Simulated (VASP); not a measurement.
# Ag3Sb (Pmm2) in VASP: single point with r2SCAN

Aim: the single point of Ag3Sb with r2SCAN.

Program: VASP 6.6.1. These are calculated values, not measurements. Logs are shortened: lines on timing, memory, paths and dates and some standing lists are left out, and cuts for length are marked.

### Step 1. The cell of the first run

It takes space group Pmm2 (No. 25, orthorhombic). Conventional cell: a = 3.301 Å, b = 4.644 Å, c = 5.165 Å, α = 90.00°, β = 90.00°, γ = 90.00°. Within 3.8 Å of Ag (site symmetry mm2) lie 8 Ag at 2.89 to 3.30 Å and 4 Sb at 3.02 to 3.11 Å. Ag (site symmetry mm2) has 10 Ag at 2.94 to 3.30 Å and 2 Sb at 2.95 Å within 3.9 Å. Ag (site symmetry mm2) has 8 Ag at 2.89 to 3.30 Å and 4 Sb at 2.99 Å within 3.8 Å. Within 3.9 Å of Sb (site symmetry mm2) lie 10 Ag at 2.95 to 3.11 Å and 2 Sb at 3.30 Å.

### Step 2. Single point, r2SCAN

Contents of POSCAR:

```
Ag3Sb
1.0
    3.3014027958      0.0000000000      0.0000000000
    0.0000000000      4.6438000633      0.0000000000
    0.0000000000      0.0000000000      5.1653192501
Ag Sb
3 1
Direct
    0.5000000000      0.0000000000      0.4937046313
    0.0000000000      0.5000000000      0.3559934760
    0.5000000000      0.5000000000      0.8269583810
    0.0000000000      0.0000000000      0.0033435118
```

Contents of INCAR.step1:

```
SYSTEM = Ag3Sb
  ALGO = Normal
  EDIFF = 1E-4
  ENCUT = 520
  GGA = PE
  ISMEAR = -1
  LASPH = .True.
  LCHARG = .False.
  LREAL = .False.
  LWAVE = .True.
  NBANDS = 27
  NELM = 100
  PREC = Accurate
  SIGMA = 0.02
```

Contents of INCAR.step2:

```
SYSTEM = Ag3Sb
  ALGO = Normal
  EDIFF = 1E-6
  ENCUT = 520
  ISIF = 2
  ISMEAR = -1
  ISTART = 1
  LASPH = .True.
  LCHARG = .False.
  LMIXTAU = .True.
  LREAL = .False.
  LWAVE = .False.
  METAGGA = R2SCAN
  NBANDS = 27
  NELM = 100
  PREC = Accurate
  SIGMA = 0.02
```

Contents of KPOINTS:

```
k-points
0
Gamma
  8 6 6
  0 0 0
```

Potentials or basis: VASP PAW PBE potentials, release 64 (Ag, Sb).

On the command line:

```console
> cat potpaw_PBE.64/Ag/POTCAR potpaw_PBE.64/Sb/POTCAR > POTCAR
> cp INCAR.step1 INCAR
> mpirun -np 1 vasp_std > vasp.out
> cp INCAR.step2 INCAR
> mpirun -np 1 vasp_std > vasp.out
```

OUTCAR:

```text
SYSTEM = Ag3Sb
   EDIFF = 1E-6
   ENCUT = 520
   ISIF = 2
   ISMEAR = -1
   ISTART = 1
   LASPH = .True.
   LREAL = .False.
   METAGGA = R2SCAN
   NELM = 100
   PREC = Accurate

 ion  position               nearest neighbor table
   1  0.500  0.000  0.494-   3 2.89   3 2.89   2 2.94   2 2.94   2 2.94   2 2.94   4 3.02   4 3.02
                             4 3.11   4 3.11
   2  0.000  0.500  0.356-   1 2.94   1 2.94   1 2.94   1 2.94   3 2.94   3 2.94   4 2.95   4 2.95
                             3 3.19   3 3.19
   3  0.500  0.500  0.827-   1 2.89   1 2.89   2 2.94   2 2.94   4 2.99   4 2.99   4 2.99   4 2.99
                             2 3.19   2 3.19
   4  0.000  0.000  0.003-   2 2.95   2 2.95   3 2.99   3 2.99   3 2.99   3 2.99   1 3.02   1 3.02
                             1 3.11   1 3.11

  LATTYP: Found a simple orthorhombic cell.
 ALAT       =     3.3014027958
 B/A-ratio  =     1.4066142033
 C/A-ratio  =     1.5645831695

  Lattice vectors:

 A1 = (   3.3014027958,   0.0000000000,   0.0000000000)
 A2 = (   0.0000000000,   4.6438000633,   0.0000000000)
 A3 = (   0.0000000000,   0.0000000000,   5.1653192501)

Analysis of symmetry for initial positions (statically):
=====================================================================
 Subroutine PRICEL returns:
 Original cell was already a primitive cell.

 Routine SETGRP: Setting up the symmetry group for a
 simple orthorhombic supercell.

 Subroutine GETGRP returns: Found  4 space group operations
 (whereof  4 operations were pure point group operations)
 out of a pool of  8 trial point group operations.

The static configuration has the point symmetry C_2v.

Analysis of symmetry for dynamics (positions and initial velocities):
=====================================================================
 Subroutine PRICEL returns:
 Original cell was already a primitive cell.

 Routine SETGRP: Setting up the symmetry group for a
 simple orthorhombic supercell.

 Subroutine GETGRP returns: Found  4 space group operations
 (whereof  4 operations were pure point group operations)
 out of a pool of  8 trial point group operations.

The dynamic configuration has the point symmetry C_2v.

 Subroutine INISYM returns: Found  4 space group operations
 (whereof  4 operations are pure point group operations),
 and found     1 'primitive' translations

----------------------------------------------------------------------------------------

                                     Primitive cell

  volume of cell :      79.1898

  direct lattice vectors                    reciprocal lattice vectors
     3.301402796  0.000000000  0.000000000     0.302901543  0.000000000  0.000000000
     0.000000000  4.643800063  0.000000000     0.000000000  0.215340882  0.000000000
     0.000000000  0.000000000  5.165319250     0.000000000  0.000000000  0.193598876

  length of vectors
     3.301402796  4.643800063  5.165319250     0.302901543  0.215340882  0.193598876

  position of ions in fractional coordinates (direct lattice)
     0.500000000  0.000000000  0.493704631
     0.000000000  0.500000000  0.355993476
     0.500000000  0.500000000  0.826958381
     0.000000000  0.000000000  0.003343512

  ion indices of the primitive-cell ions
   primitive index   ion index
                 1           1
                 2           2
                 3           3
                 4           4

----------------------------------------------------------------------------------------

 KPOINTS: k-points

Automatic generation of k-mesh.
 Grid dimensions read from file:
 generate k-points for:    8    6    6

 Generating k-lattice:

  Cartesian coordinates                     Fractional coordinates (reciprocal lattice)
     0.037862693  0.000000000  0.000000000     0.125000000  0.000000000  0.000000000
     0.000000000  0.035890147  0.000000000     0.000000000  0.166666667  0.000000000
     0.000000000  0.000000000  0.032266479     0.000000000  0.000000000  0.166666667

  Length of vectors
     0.037862693  0.035890147  0.032266479

  Shift w.r.t. Gamma in fractional coordinates (k-lattice)
     0.000000000  0.000000000  0.000000000

 Subroutine IBZKPT returns following result:
 ===========================================

 Found     80 irreducible k-points:

 Following reciprocal coordinates:
            Coordinates               Weight
  0.000000  0.000000  0.000000      1.000000
  0.125000  0.000000  0.000000      2.000000
  0.250000  0.000000  0.000000      2.000000
  0.375000  0.000000  0.000000      2.000000
  0.500000  0.000000  0.000000      1.000000
  0.000000  0.166667  0.000000      2.000000
[... 16 lines left out ...]
  0.250000  0.000000  0.166667      4.000000
  0.375000  0.000000  0.166667      4.000000
 [... further k-points ...]
   k-points           NKPTS =     80   k-points in BZ     NKDIM =     80   number of bands    NBANDS=     27
   number of dos      NEDOS =    301   number of ions     NIONS =      4
   total plane-waves  NPLWV =  40320
   dimension x,y,z NGX =    28 NGY =   36 NGZ =   40
   dimension x,y,z NGXF=    56 NGYF=   72 NGZF=   80
   ions per type =               3   1
   NGX,Y,Z   is equivalent  to a cutoff of  14.10, 12.89, 12.87 a.u.
   NGXF,Y,Z  is equivalent  to a cutoff of  28.20, 25.78, 25.75 a.u.
 SYSTEM =  Ag3Sb
   PREC   = accura    normal or accurate (medium, high low for compatibility)
   ISTART =      1    job   : 0-new  1-cont  2-samecut
   ICHARG =      0    charge: 1-file 2-atom 10-const
   ISPIN  =      1    spin polarized calculation?
   LNONCOLLINEAR =      F non collinear calculations
   LSORBIT =      F    spin-orbit coupling
   LASPH  =      T    aspherical Exc in radial PAW
   ENCUT  =  520.0 eV  38.22 Ry    6.18 a.u.   6.14  8.63  9.60*2*pi/ulx,y,z
   NELM   =    100;   NELMIN=  2; NELMDL=  0     # of ELM steps
   EDIFF  = 0.1E-05   stopping-criterion for ELM
   LREAL  =      F    real-space projection
   EDIFFG = 0.1E-04   stopping-criterion for IOM
   NSW    =      0    number of steps for IOM
   IBRION =     -1    ionic relax: 0-MD 1-quasi-New 2-CG
   NFREE  =      0    steps in history (QN), initial steepest desc. (CG)
   ISIF   =      2    stress and relaxation
   ISYM   =      2    0-nonsym 1-usesym 2-fastsym
   POTIM  = 0.5000    time-step for ionic-motion
   TEBEG  =    0.0;   TEEND  =   0.0 temperature during run
   PSTRESS=    0.0 pullay stress
   NELECT =      38.0000    total number of electrons
   NUPDOWN=      -1.0000    fix difference up-down
   EMIN   =  10.00;   EMAX   =-10.00  energy-range for DOS
   EFERMI =   0.00;   METHOD = LEGACY
   ISMEAR =    -1;   SIGMA  =   0.02  broadening in eV -4-tet -1-fermi 0-gaus
   EFERMI_NEDOS =   21; number of points for ismear=-14 and -15
   IALGO  =     38    algorithm
   IMIX   =      4    mixing-type and parameters
     AMIX     =   0.40;   BMIX     =  1.00
     AMIX_MAG =   1.60;   BMIX_MAG =  1.00
  volume/ion in A,a.u.               =      19.80       133.60
  Fermi-wavevector in a.u.,A,eV,Ry     =   1.281680  2.422024 22.350342  1.642704
  Thomas-Fermi vector in A             =   2.414036
   LORBIT       =      0    0 simple, 1 ext, 2 COOP (PROOUT), +10 PAW based schemes
   METAGGA = R2SCAN    functional components
   LHFCALC =     F    Hartree Fock is set to
   AEXX    =    0.0000 exact exchange contribution
   IVDW    =     0    specifies the selected vdW correction
   LEPSILON=     F    determine dielectric tensor
   LRPA    =     F    only Hartree local field effects (RPA)
 non-spin polarized calculation
  energy-cutoff  :      520.00
  volume of cell :       79.19
 maximum number of plane-waves:      2156
 NGX is ok and might be reduce to    28
   NGX = 13   NGY = 17   NGZ = 19

 number of electron      38.0000003 magnetization

 Free energy of the ion-electron system (eV)
  ---------------------------------------------------
  ext. energy  EPLUGINS =         0.00000000
  ---------------------------------------------------
  free energy    TOTEN  =       -89.34426751 eV

  energy without entropy =      -89.34237779  energy(sigma->0) =      -89.34332265

 E-fermi :   8.4032     XC(G=0): -12.1165

 val. band max:        8.3893834883   @ k =   0.5000   0.5000   0.1667
 cond. band min:       8.4039836286   @ k =   0.3750   0.3333   0.0000
 fundamental gap:      0.0146001403
 Fermi energy:         8.4031996069

 k-point     1 :       0.0000    0.0000    0.0000
  band No.  band energies     occupation
      1      -3.4472      2.00000
      2       1.9275      2.00000
      3       2.2580      2.00000
      4       2.3312      2.00000
      5       2.4707      2.00000
      6       2.8945      2.00000
[... 19 lines left out ...]
     26      16.6744      0.00000
     27      18.8352      0.00000

 k-point     2 :       0.1250    0.0000    0.0000
  band No.  band energies     occupation
      1      -3.2302      2.00000
      2       2.0483      2.00000
      3       2.3070      2.00000
      4       2.3568      2.00000
      5       2.5550      2.00000
      6       2.8258      2.00000
[... 19 lines left out ...]
     26      17.1442      0.00000
     27      17.6792      0.00000

 k-point     3 :       0.2500    0.0000    0.0000
  band No.  band energies     occupation
      1      -2.5994      2.00000
      2       2.2259      2.00000
      3       2.3510      2.00000
      4       2.4260      2.00000
      5       2.6411      2.00000
      6       2.6467      2.00000
[... 19 lines left out ...]
     26      15.4460      0.00000
     27      16.5135      0.00000

 k-point     4 :       0.3750    0.0000    0.0000
  band No.  band energies     occupation
      1      -1.6612      2.00000
      2       1.9013      2.00000
      3       2.3316      2.00000
      4       2.4122      2.00000
      5       2.5136      2.00000
      6       2.6079      2.00000
[... 19 lines left out ...]
     26      16.1559      0.00000
     27      16.1862      0.00000
[... 516 lines left out ...]
      4       2.3294      2.00000
      5       2.6100      2.00000
      6       2.8510      2.00000
[... 19 lines left out ...]
     26      17.3099      0.00000
     27      18.1033      0.00000

 k-point    23 :       0.2500    0.0000    0.1667
  band No.  band energies     occupation
      1      -2.5337      2.00000
      2       2.1526      2.00000
      3       2.3580      2.00000
      4       2.3662      2.00000
      5       2.6729      2.00000
      6       2.7524      2.00000
[... 19 lines left out ...]
     26      16.0959      0.00000
     27      17.6763      0.00000

 k-point    24 :       0.3750    0.0000    0.1667
  band No.  band energies     occupation
      1      -1.6343      2.00000
      2       1.9021      2.00000
      3       2.3063      2.00000
      4       2.4022      2.00000
      5       2.4849      2.00000
      6       2.7126      2.00000
[... 19 lines left out ...]
     26      15.6760      0.00000
     27      15.6807      0.00000

 [... further k-points ...]
[... 5 lines left out ...]
  --------------------------------------------------------------------------------------
  -------------------------------------------------------------------------------------
  Total       -0.0230363     -0.0346757     -0.0043386      0.0000000      0.0000000      0.0000000
  in kB       -0.4660728     -0.7015622     -0.0877790      0.0000000      0.0000000      0.0000000
  external PRESSURE =      -0.4184714 kB  Pullay stress =       0.0000000 kB

 VOLUME and BASIS-vectors are now :
 -----------------------------------------------------------------------------
  energy-cutoff  :      520.00
  volume of cell :       79.19
      direct lattice vectors                 reciprocal lattice vectors
     3.301402796  0.000000000  0.000000000     0.302901543  0.000000000  0.000000000
     0.000000000  4.643800063  0.000000000     0.000000000  0.215340882  0.000000000
     0.000000000  0.000000000  5.165319250     0.000000000  0.000000000  0.193598876

 POSITION                                       TOTAL-FORCE (eV/Angst)
 -----------------------------------------------------------------------------------
      1.65070      0.00000      2.55014         0.000000      0.000000      0.000529
      0.00000      2.32190      1.83882         0.000000      0.000000     -0.006575
      1.65070      2.32190      4.27150         0.000000      0.000000      0.008288
      0.00000      0.00000      0.01727         0.000000      0.000000     -0.002242
 -----------------------------------------------------------------------------------
    total drift:                                0.000000     -0.000000     -0.000962

  FREE ENERGIE OF THE ION-ELECTRON SYSTEM (eV)
  ---------------------------------------------------
  free  energy   TOTEN  =       -89.3442675092 eV

  energy  without entropy=      -89.3423777865  energy(sigma->0) =      -89.34332265
```

Wall time 9 min (1 thread of Intel Xeon Platinum 8259CL at 2.50GHz (Skylake/Cascade Lake), shared host); peak memory 0.3 GiB.

Results:

- Free energy: -89.3443 eV
- Pressure: 0.0 GPa
- Largest force: 0.008 eV/Å
- Band gap on the k mesh: zero (bands 19 and 20 overlap by 1.83 eV)

Forces in eV/Å, atoms in the order of the input:
```
Ag   0.000  0.000  0.001
Ag   0.000  0.000 -0.007
Ag   0.000  0.000  0.008
Sb   0.000  0.000 -0.002
```

Levels at points of the mesh, in eV from the Fermi level:
```tsv
k point	band 15	band 16	band 17	band 18	band 19	band 20	band 21	band 22	band 23	band 24
(0.00, 0.00, 0.00)	-3.72	-3.57	-2.75	-2.64	-1.97	1.13	2.58	4.85	5.19	7.15
(0.50, 0.00, 0.00)	-3.98	-3.95	-3.33	0.42	0.78	1.22	1.59	2.65	3.91	4.00
(0.00, 0.50, 0.00)	-4.10	-3.96	-3.71	-2.74	-0.28	0.17	2.74	3.64	7.94	7.95
(0.50, 0.50, 0.00)	-3.93	-3.87	-2.70	-1.89	-1.21	1.12	2.80	3.51	4.42	4.67
(0.00, 0.00, 0.50)	-4.39	-4.35	-3.55	-0.81	0.28	1.84	2.52	3.48	5.53	6.26
(0.50, 0.00, 0.50)	-3.88	-3.86	-3.11	-2.14	-1.19	1.23	3.01	4.42	4.55	4.65
(0.00, 0.50, 0.50)	-4.18	-4.14	-3.87	-3.59	-3.38	4.17	5.56	6.62	7.02	7.79
(0.50, 0.50, 0.50)	-3.92	-3.80	-3.62	-2.37	-1.98	-0.07	1.36	1.42	2.16	7.24
```

Caveat: the PAW data sets were made with another functional, which shifts forces and pressure a little; spin-orbit coupling is left out, which moves the levels of the heavy elements.
